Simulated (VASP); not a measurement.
# A few sheets of TaSeS: what the settings do to the level below the vacuum, part 3 of 5

How far does the level below the vacuum of a few sheets of TaSeS depend on the numerical settings, and how far on the functional?

VASP 6.6.1, plane waves and PAW; the level of theory is named at each step.

So far, highest filled level below the vacuum (eV): step 2 (the base run) 5.19; step 3 (another mesh, mesh points along a 3, k-mesh 3×3×1) 5.61.

### 7. Another vacuum, vacuum width 5

Level of this step: PBEsol; plane waves and PAW (S, Ta, Se) (VASP).

Too little vacuum lets the faces of neighbouring images overlap, and too much only costs plane waves.

File INCAR:

```
SYSTEM = TaSeS
PREC = Normal
ENCUT = 350
EDIFF = 1E-06
NELM = 120
ISMEAR = 0
SIGMA = 0.05
LREAL = .FALSE.
ALGO = Normal
GGA = PS
NBANDS = 23
LORBIT = 11
LWAVE = .FALSE.
LCHARG = .FALSE.
KPAR = 4
IDIPOL = 3
LDIPOL = .TRUE.
DIPOL = 0.5 0.5 0.502
LVHAR = .TRUE.
LVACPOTAV = .TRUE.
```

File POSCAR:

```
TaSeS
1.0
    3.4333277680      0.0000000000      0.0000000000
   -1.7166638840      2.9733490670      0.0000000000
    0.0000000000      0.0000000000     14.6100817207
S Ta Se
2 2 2
Direct
    0.3333333330      0.6666666670      0.8288852829
    0.3333333330      0.6666666670      0.3908350299
    0.0000000000      0.0000000000      0.7259881539
    0.0000000000      0.0000000000      0.2879379009
    0.6666666670      0.3333333330      0.6091649701
    0.6666666670      0.3333333330      0.1711147171
```

File KPOINTS:

```
Automatic mesh
0
Gamma
9 9 1
0 0 0
```

Potentials, in the order of the species: S, Ta and Se (PBE family, release 64).

Run with:

```
$ mpirun -np 4 vasp_std
```

Log:

```text
[... set-up lines as in an earlier step ...]
 entering main loop
       N       E                     dE             d eps       ncg     rms          rms(c)
DAV:   1     0.131317395829E+03    0.13132E+03   -0.11368E+04   552   0.911E+02
DAV:   2    -0.382140035424E+02   -0.16953E+03   -0.16347E+03   746   0.184E+02
DAV:   3    -0.498227700630E+02   -0.11609E+02   -0.11393E+02   728   0.540E+01
DAV:   4    -0.500830992100E+02   -0.26033E+00   -0.25948E+00   748   0.892E+00
DAV:   5    -0.500902973868E+02   -0.71982E-02   -0.71947E-02   744   0.136E+00    0.238E+01
DAV:   6    -0.478930224201E+02    0.21973E+01   -0.12241E+01   713   0.131E+01    0.124E+01
DAV:   7    -0.613298707804E+02   -0.13437E+02   -0.88898E+01   889   0.273E+01    0.170E+01
DAV:   8    -0.474227557231E+02    0.13907E+02   -0.85263E+01   819   0.207E+01    0.501E+00
DAV:   9    -0.472477864408E+02    0.17497E+00   -0.42376E+00   678   0.772E+00    0.198E+00
DAV:  10    -0.471563948149E+02    0.91392E-01   -0.56898E-01   697   0.365E+00    0.906E-01
DAV:  11    -0.471517339707E+02    0.46608E-02   -0.84936E-02   801   0.133E+00    0.617E-01
DAV:  12    -0.471487331004E+02    0.30009E-02   -0.11575E-02   779   0.526E-01    0.377E-01
DAV:  13    -0.471473482869E+02    0.13848E-02   -0.15817E-02   825   0.640E-01    0.143E-01
DAV:  14    -0.471471898908E+02    0.15840E-03   -0.38451E-03   765   0.332E-01    0.111E-01
DAV:  15    -0.471472270002E+02   -0.37109E-04   -0.55273E-04   737   0.103E-01    0.760E-02
DAV:  16    -0.471472888982E+02   -0.61898E-04   -0.36820E-04   763   0.972E-02    0.472E-02
DAV:  17    -0.471473405181E+02   -0.51620E-04   -0.38523E-04   800   0.837E-02    0.455E-02
DAV:  18    -0.471472913032E+02    0.49215E-04   -0.38333E-04   781   0.645E-02    0.193E-02
DAV:  19    -0.471472940001E+02   -0.26969E-05   -0.10971E-05   713   0.209E-02    0.128E-02
DAV:  20    -0.471472972870E+02   -0.32869E-05   -0.44865E-06   682   0.117E-02    0.934E-03
DAV:  21    -0.471472957014E+02    0.15855E-05   -0.49989E-06   648   0.925E-03    0.381E-03
DAV:  22    -0.471472955442E+02    0.15722E-06   -0.10318E-06   521   0.495E-03
 -----------------------------------------------------------------------------
|                                                                             |
|           W    W    AA    RRRRR   N    N  II  N    N   GGGG   !!!           |
|           W    W   A  A   R    R  NN   N  II  NN   N  G    G  !!!           |
|           W    W  A    A  R    R  N N  N  II  N N  N  G       !!!           |
|           W WW W  AAAAAA  RRRRR   N  N N  II  N  N N  G  GGG   !            |
|           WW  WW  A    A  R   R   N   NN  II  N   NN  G    G                |
|           W    W  A    A  R    R  N    N  II  N    N   GGGG   !!!           |
|                                                                             |
|     The minimum charge density times volume of the cell along the axis      |
|     of the dipole correction is larger 1E-1, which could mean that your     |
|     workfunction is not accurate as there is no field free region in        |
|     your cell. Please consider either increasing the size of your cell      |
|     along the dipole correction (vacuum dimension) or perhaps               |
|     increasing the precision of your calculation.                           |
|                                                                             |
 -----------------------------------------------------------------------------

 [... a notice as in an earlier step ...]

   1 F= -.47147296E+02 E0= -.47144958E+02  d E =-.467442E-02
 -----------------------------------------------------------------------------
|                                                                             |
|           W    W    AA    RRRRR   N    N  II  N    N   GGGG   !!!           |
|           W    W   A  A   R    R  NN   N  II  NN   N  G    G  !!!           |
|           W    W  A    A  R    R  N N  N  II  N N  N  G       !!!           |
|           W WW W  AAAAAA  RRRRR   N  N N  II  N  N N  G  GGG   !            |
|           WW  WW  A    A  R   R   N   NN  II  N   NN  G    G                |
|           W    W  A    A  R    R  N    N  II  N    N   GGGG   !!!           |
|                                                                             |
|     The minimum charge density times volume of the cell along the axis      |
|     of the dipole correction is larger 1E-1, which could mean that your     |
|     workfunction is not accurate as there is no field free region in        |
|     your cell. Please consider either increasing the size of your cell      |
|     along the dipole correction (vacuum dimension) or perhaps               |
|     increasing the precision of your calculation.                           |
|                                                                             |
 -----------------------------------------------------------------------------

 [... a notice as in an earlier step ...]
```

The job ended after 6.8 s (4 MPI ranks of Intel Xeon Platinum 8259CL at 2.50GHz (Skylake/Cascade Lake), shared host; peak memory 0.61 GiB).

OUTCAR, selected parts (step 7):

```text
   ENCUT  =  350.0 eV  25.72 Ry    5.07 a.u.   5.24  5.24 22.29*2*pi/ulx,y,z

   NELECT =      34.0000    total number of electrons

 dipolmoment           0.000000      0.000000      0.026240 electrons x Angstroem

 E-fermi :   3.2715

 k-point     1 :       0.0000    0.0000    0.0000
  band No.  band energies     occupation
    ...
     12       1.3677      2.00000
     13       3.0676      2.00000
     14       3.0676      2.00000
     15       3.1212      1.99998
     16       3.1212      1.99998
     17       3.4319      0.00001
     18       3.4846      0.00000
     19       3.4846      0.00000
     20       3.4928      0.00000
     21       3.4928      0.00000
    ...

  Total       -3.8487575     -3.8487575     -3.4768575     -0.0000000     -0.0000000      0.0000000
  in kB      -41.3444594    -41.3444594    -37.3494030     -0.0000000     -0.0000000      0.0000000
  external PRESSURE =     -40.0127740 kB  Pullay stress =       0.0000000 kB

 POSITION                                       TOTAL-FORCE (eV/Angst)
 -----------------------------------------------------------------------------------
     -0.00000      1.98223     12.11008        -0.000000      0.000000     -0.536789
     -0.00000      1.98223      5.71013         0.000000     -0.000000     -0.479950
      0.00000      0.00000     10.60675         0.000000     -0.000000      0.049432
      0.00000      0.00000      4.20680         0.000000     -0.000000      0.058882
      1.71666      0.99112      8.89995         0.000000     -0.000000      0.429377
      1.71666      0.99112      2.50000         0.000000     -0.000000      0.479048
 -----------------------------------------------------------------------------------
    total drift:                               -0.000008     -0.000027      0.010656

  FREE ENERGIE OF THE ION-ELECTRON SYSTEM (eV)
  ---------------------------------------------------
  free  energy   TOTEN  =       -47.1472955442 eV

  energy  without entropy=      -47.1426211212  energy(sigma->0) =      -47.14495833

[... 2 parts as in an earlier step ...]

[... 14 further parts left out ...]
```

Numbers from this step:

```
electronic cycles       : 22
free energy (TOTEN)     : -47.15 eV
energy at zero smearing : -47.14 eV
Fermi energy            : 3.272 eV
dipole moment           : 0, 0, 0.02624 e·Å
```

Force by atom:

| atom | x (eV/Å) | y (eV/Å) | z (eV/Å) | size |
| --- | --- | --- | --- | --- |
| S1 | 0.000 | 0.000 | -0.537 | 0.537 |
| S2 | 0.000 | 0.000 | -0.480 | 0.480 |
| Ta3 | 0.000 | 0.000 | 0.049 | 0.049 |
| Ta4 | 0.000 | 0.000 | 0.059 | 0.059 |
| Se5 | 0.000 | 0.000 | 0.429 | 0.429 |
| Se6 | 0.000 | 0.000 | 0.479 | 0.479 |

The program found no flat vacuum in this gap and printed no vacuum level, so no level below the vacuum can be given.

### 8. Another vacuum, vacuum width 8

INCAR is that of step 7.

File POSCAR:

```
TaSeS
1.0
    3.4333277680      0.0000000000      0.0000000000
   -1.7166638840      2.9733490670      0.0000000000
    0.0000000000      0.0000000000     17.6100817207
S Ta Se
2 2 2
Direct
    0.3333333330      0.6666666670      0.7728573857
    0.3333333330      0.6666666670      0.4094320424
    0.0000000000      0.0000000000      0.6874894989
    0.0000000000      0.0000000000      0.3240641556
    0.6666666670      0.3333333330      0.5905679576
    0.6666666670      0.3333333330      0.2271426143
```

KPOINTS is that of step 7.

Run with:

```
$ mpirun -np 4 vasp_std
```

Log:

```text
[... set-up lines as in an earlier step ...]
 entering main loop
       N       E                     dE             d eps       ncg     rms          rms(c)
DAV:   1     0.147888121857E+03    0.14789E+03   -0.10932E+04   552   0.883E+02
DAV:   2    -0.354559786536E+02   -0.18334E+03   -0.17796E+03   805   0.188E+02
DAV:   3    -0.496992358915E+02   -0.14243E+02   -0.13927E+02   723   0.588E+01
DAV:   4    -0.500675889851E+02   -0.36835E+00   -0.36734E+00   739   0.104E+01
[...]
DAV:  19    -0.471518683282E+02   -0.14956E-04   -0.31389E-06   664   0.101E-02    0.528E-03
DAV:  20    -0.471518737949E+02   -0.54667E-05   -0.26318E-06   578   0.703E-03    0.236E-03
DAV:  21    -0.471518746580E+02   -0.86314E-06   -0.40877E-07   528   0.326E-03
 [... a notice as in an earlier step ...]

   1 F= -.47151875E+02 E0= -.47149707E+02  d E =-.433579E-02
```

It took 7.4 s on 4 MPI ranks; peak memory 0.67 GiB; 26 s of CPU time.

From OUTCAR (step 8):

```text
  Total       -3.8655456     -3.8655456     -3.5223268     -0.0000000      0.0000000      0.0000000
  in kB      -34.4507636    -34.4507636    -31.3919063     -0.0000000      0.0000000      0.0000000
  external PRESSURE =     -33.4311445 kB  Pullay stress =       0.0000000 kB

 POSITION                                       TOTAL-FORCE (eV/Angst)
 -----------------------------------------------------------------------------------
     -0.00000      1.98223     13.61008        -0.000000     -0.000000     -0.533698
     -0.00000      1.98223      7.21013        -0.000000     -0.000000     -0.472281
      0.00000      0.00000     12.10675         0.000000      0.000000      0.041607
      0.00000      0.00000      5.70680         0.000000      0.000000      0.053383
      1.71666      0.99112     10.39995         0.000000      0.000000      0.433025
      1.71666      0.99112      4.00000         0.000000      0.000000      0.477964
 -----------------------------------------------------------------------------------
    total drift:                               -0.000008     -0.000027     -0.000938

  FREE ENERGIE OF THE ION-ELECTRON SYSTEM (eV)
  ---------------------------------------------------
  free  energy   TOTEN  =       -47.1518746580 eV

  energy  without entropy=      -47.1475388638  energy(sigma->0) =      -47.14970676

[... 1 part as in an earlier step ...]

[... 2 further parts left out ...]
[key lines of the parts left out:]
E-fermi :   1.8570
```

Against the base run its depth below the vacuum changes by -0.03 eV and the energy by +0.1 meV an atom.

### 9. Another vacuum, vacuum width 24

Changes to INCAR since step 8:

```diff
@@ -17,3 +17,3 @@
 LDIPOL = .TRUE.
-DIPOL = 0.5 0.5 0.502
+DIPOL = 0.5 0.5 0.501
 LVHAR = .TRUE.
```

File POSCAR:

```
TaSeS
1.0
    3.4333277680      0.0000000000      0.0000000000
   -1.7166638840      2.9733490670      0.0000000000
    0.0000000000      0.0000000000     33.6100817207
S Ta Se
2 2 2
Direct
    0.3333333330      0.6666666670      0.6429642719
    0.3333333330      0.6666666670      0.4525467047
    0.0000000000      0.0000000000      0.5982355659
    0.0000000000      0.0000000000      0.4078179987
    0.6666666670      0.3333333330      0.5474532953
    0.6666666670      0.3333333330      0.3570357281
```

KPOINTS is that of step 8.

Run with:

```
$ mpirun -np 4 vasp_std
```

Log:

```text
[... set-up lines as in an earlier step ...]
 entering main loop
       N       E                     dE             d eps       ncg     rms          rms(c)
DAV:   1     0.211368726833E+03    0.21137E+03   -0.97167E+03   552   0.814E+02
DAV:   2    -0.202881845816E+02   -0.23166E+03   -0.22473E+03   866   0.185E+02
DAV:   3    -0.492569434300E+02   -0.28969E+02   -0.28564E+02   685   0.767E+01
DAV:   4    -0.500476971610E+02   -0.79075E+00   -0.78671E+00   715   0.152E+01
[...]
DAV:  22    -0.471521883277E+02   -0.78348E-04   -0.14396E-05   728   0.179E-02    0.746E-03
DAV:  23    -0.471521909181E+02   -0.25904E-05   -0.20988E-06   632   0.760E-03    0.841E-03
DAV:  24    -0.471521903407E+02    0.57743E-06   -0.15500E-07   528   0.208E-03
 [... a notice as in an earlier step ...]

   1 F= -.47152190E+02 E0= -.47150026E+02  d E =-.432818E-02
```

The job ended after 15 s (4 MPI ranks; peak memory 0.92 GiB).

Parts of OUTCAR (step 9):

```text
  Total       -3.8623941     -3.8623941     -3.5240186     -0.0000000     -0.0000000      0.0000000
  in kB      -18.0358426    -18.0358426    -16.4557638     -0.0000000     -0.0000000      0.0000000
  external PRESSURE =     -17.5091497 kB  Pullay stress =       0.0000000 kB

 POSITION                                       TOTAL-FORCE (eV/Angst)
 -----------------------------------------------------------------------------------
     -0.00000      1.98223     21.61008        -0.000000     -0.000000     -0.533957
     -0.00000      1.98223     15.21013         0.000000      0.000000     -0.471967
      0.00000      0.00000     20.10675         0.000000     -0.000000      0.041744
      0.00000      0.00000     13.70680         0.000000     -0.000000      0.052909
      1.71666      0.99112     18.39995        -0.000000      0.000000      0.433265
      1.71666      0.99112     12.00000         0.000000     -0.000000      0.478005
 -----------------------------------------------------------------------------------
    total drift:                               -0.000005     -0.000028     -0.000944

  FREE ENERGIE OF THE ION-ELECTRON SYSTEM (eV)
  ---------------------------------------------------
  free  energy   TOTEN  =       -47.1521903407 eV

  energy  without entropy=      -47.1478621559  energy(sigma->0) =      -47.15002625

[... 1 part as in an earlier step ...]

[... 2 further parts left out ...]
[key lines of the parts left out:]
E-fermi :  -1.4157
```

Against the base run its depth below the vacuum changes by +0.00 eV and the energy by +0.0 meV an atom.

### 10. Comparing the runs

Times are for 4 MPI ranks of Intel Xeon Platinum 8259CL at 2.50GHz (Skylake/Cascade Lake), shared host. Results by setting:

| no. | vacuum width | electronic cycles | free energy (TOTEN) (eV) | time | memory (GiB) |
| --- | --- | --- | --- | --- | --- |
| 1 | 5 | 22 | -47.15 | 6.8 s | 0.61 |
| 2 | 8 | 21 | -47.15 | 7.4 s | 0.67 |
| 3 | 24 | 24 | -47.15 | 15 s | 0.92 |

### 11. A lower cutoff, ENCUT 210

A lower cutoff is cheaper, and the test is whether a potential difference survives it better than the total energy.

Changes to INCAR since step 9:

```diff
@@ -2,3 +2,3 @@
 PREC = Normal
-ENCUT = 350
+ENCUT = 210
 EDIFF = 1E-06
```

File POSCAR:

```
TaSeS
1.0
    3.4333277680      0.0000000000      0.0000000000
   -1.7166638840      2.9733490670      0.0000000000
    0.0000000000      0.0000000000     24.6100817206
S Ta Se
2 2 2
Direct
    0.3333333330      0.6666666670      0.6952468470
    0.3333333330      0.6666666670      0.4351928550
    0.0000000000      0.0000000000      0.6341606840
    0.0000000000      0.0000000000      0.3741066920
    0.6666666670      0.3333333330      0.5648071450
    0.6666666670      0.3333333330      0.3047531530
```

KPOINTS is that of step 9.

Run with:

```
$ mpirun -np 4 vasp_std
```

Log:

```text
[... set-up lines as in an earlier step ...]
 entering main loop
       N       E                     dE             d eps       ncg     rms          rms(c)
DAV:   1     0.131978255192E+03    0.13198E+03   -0.81787E+03   568   0.571E+02
DAV:   2    -0.347813538776E+02   -0.16676E+03   -0.16253E+03   835   0.165E+02
DAV:   3    -0.495976907584E+02   -0.14816E+02   -0.14629E+02   714   0.563E+01
DAV:   4    -0.499608764859E+02   -0.36319E+00   -0.36152E+00   731   0.984E+00
[...]
DAV:  24    -0.470613397193E+02   -0.17906E-04   -0.71836E-07   537   0.332E-03    0.431E-03
DAV:  25    -0.470613458716E+02   -0.61523E-05   -0.45714E-07   528   0.239E-03    0.432E-03
DAV:  26    -0.470613468698E+02   -0.99820E-06   -0.25569E-07   521   0.179E-03
 [... a notice as in an earlier step ...]

   1 F= -.47061347E+02 E0= -.47059194E+02  d E =-.430485E-02
```

Run time: 6.2 s. Hardware: 4 MPI ranks; peak memory 0.56 GiB; 21 s of CPU time.

From OUTCAR (step 11):

```text
  Total       -6.1071188     -6.1071188     -5.6828775      0.0000000      0.0000000     -0.0000000
  in kB      -38.9468855    -38.9468855    -36.2413741      0.0000000      0.0000000     -0.0000000
  external PRESSURE =     -38.0450484 kB  Pullay stress =       0.0000000 kB

 POSITION                                       TOTAL-FORCE (eV/Angst)
 -----------------------------------------------------------------------------------
     -0.00000      1.98223     17.11008        -0.000000     -0.000000     -0.463495
     -0.00000      1.98223     10.71013        -0.000000      0.000000     -0.407379
      0.00000      0.00000     15.60675         0.000000     -0.000000     -0.002812
      0.00000      0.00000      9.20680         0.000000     -0.000000      0.009506
      1.71666      0.99112     13.89995         0.000000     -0.000000      0.409069
      1.71666      0.99112      7.50000         0.000000     -0.000000      0.455111
 -----------------------------------------------------------------------------------
    total drift:                                0.000093      0.000342      0.008644

  FREE ENERGIE OF THE ION-ELECTRON SYSTEM (eV)
  ---------------------------------------------------
  free  energy   TOTEN  =       -47.0613468698 eV

  energy  without entropy=      -47.0570420162  energy(sigma->0) =      -47.05919444

[... 1 part as in an earlier step ...]

[... 2 further parts left out ...]
[key lines of the parts left out:]
E-fermi :  -0.0860
```

Numbers from this step:

```yaml
electronic_cycles: 26
free_energy_toten: -47.06 eV
energy_at_zero_smearing: -47.06 eV
fermi_energy: -0.086 eV
dipole_moment: 0, 0, 0.01979 e·Å
vacuum_levels: 5.085, 4.734 eV
work_functions_of_the_upper_and_lower_face: 5.171, 4.82 eV
highest_filled_level_below_the_vacuum: 5.171 eV
```

Against the base run its depth below the vacuum changes by -0.02 eV and the energy by +15.2 meV an atom.

(Part 3 of 5 ends here.)

[Lines on the potential files, build, host, timing and source positions are cut from VASP's logs without a mark.]

[Logs are printed without paths, hosts, clocks, repeated set-up lines and the standing remarks that a program may print on its own settings, such as how far it seeks lower states.]

[Hosts, paths, dates, database ids (printed as entryN), source tags and the programs' standing remarks are cut or masked in the printed files.]

[In band tables of VASP the shares of atoms and orbitals are scaled to a sum of 1 inside the atoms' spheres.]

[Runs that stopped without an error message from VASP are left out.]

[VASP counts the dipole in electrons times Å, so a positive number points the physical dipole along −c.]
